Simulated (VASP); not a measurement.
# Mg3Fe: single point with r2SCAN

Mg3Fe:

```
Fe Mg
1.0
     2.93339    0.00000    0.00000
     0.00000    4.66957    0.00000
     0.00000    0.00000   10.29764
Fe Mg
2 6
Cartesian
  0.0000 0.0000 0.8177
  0.0000 0.0000 5.9665
  0.0000 2.3348 4.4169
  0.0000 2.3348 9.5657
  1.4667 2.3348 1.6485
  1.4667 2.3348 6.7973
  1.4667 0.0000 3.4146
  1.4667 0.0000 8.5634
```

The cell comes from a database or a generator and needn't be the stable form of this composition.

```yaml
Program: VASP 6.6.1
Task: single point
Functional: r2SCAN
Potentials_or_basis: VASP PAW PBE potentials, release 64 (Fe, Mg)
Cutoff: 520 eV
k_mesh: 7 × 5 × 2
Occupations: fermi-dirac, width 0.05 eV
Spin: collinear spin, ferromagnetic start
Starting_moments: "[3.0, 3.0, 0.0, 0.0, 0.0, 0.0, 0.0, 0.0] μB"
Supercell_matrix: "[1, 0, 0, 0, 1, 0, 0, 0, 2]"
Further_INCAR_settings: ALGO = Normal; EDIFF = 1e-07
```

```yaml
Pressure: 3.6 GPa
Largest_force: 0.287 eV/Å
Band_gap_on_the_k_mesh: none (metal or under the smearing width)
Net_moment: 5.21 μB per cell
Site_moments: Fe +2.82; Mg +0.01, -0.03 μB
Valence_electrons_inside_the_program's_atomic_spheres: Fe 6.83; Mg 0.41, 0.40, 0.39
```

Forces in eV/Å, atoms in the order of the input:
```
Fe   0.000  0.000  0.115
Fe   0.000  0.000  0.115
Mg   0.000  0.000 -0.287
Mg   0.000  0.000 -0.287
Mg   0.000  0.000  0.232
Mg   0.000  0.000  0.232
Mg   0.000  0.000 -0.060
Mg   0.000  0.000 -0.060
```

Stress tensor (GPa, compression positive):
```
2.46 0.00 0.00
0.00 4.80 0.00
0.00 0.00 3.65
```

Levels at points of the mesh, in eV from the Fermi level:
Spin up:
```tsv
k point	band 13	band 14	band 15	band 16	band 17	band 18	band 19	band 20
(0.00, 0.00, 0.00)	-2.65	-1.96	-1.35	-1.28	0.12	0.71	0.96	0.98
(0.00, 0.00, 0.50)	-2.65	-2.65	-0.83	-0.83	0.49	0.49	1.69	1.69
```
Spin down:
```csv
k point,band 7,band 8,band 9,band 10,band 11,band 12,band 13,band 14,band 15,band 16
"(0.00, 0.00, 0.00)",-1.60,-1.49,-0.98,-0.72,-0.07,0.08,0.47,1.25,1.78,1.79
"(0.00, 0.00, 0.50)",-1.29,-1.29,-0.91,-0.91,0.27,0.27,0.98,0.98,1.78,1.78
```

It took 8.4 min on 1 thread of AMD EPYC 9R45 (Zen 5) (shared host), peak memory 0.37 GiB.

Caveat: the PAW data sets were made with another functional, which shifts forces and pressure a little.
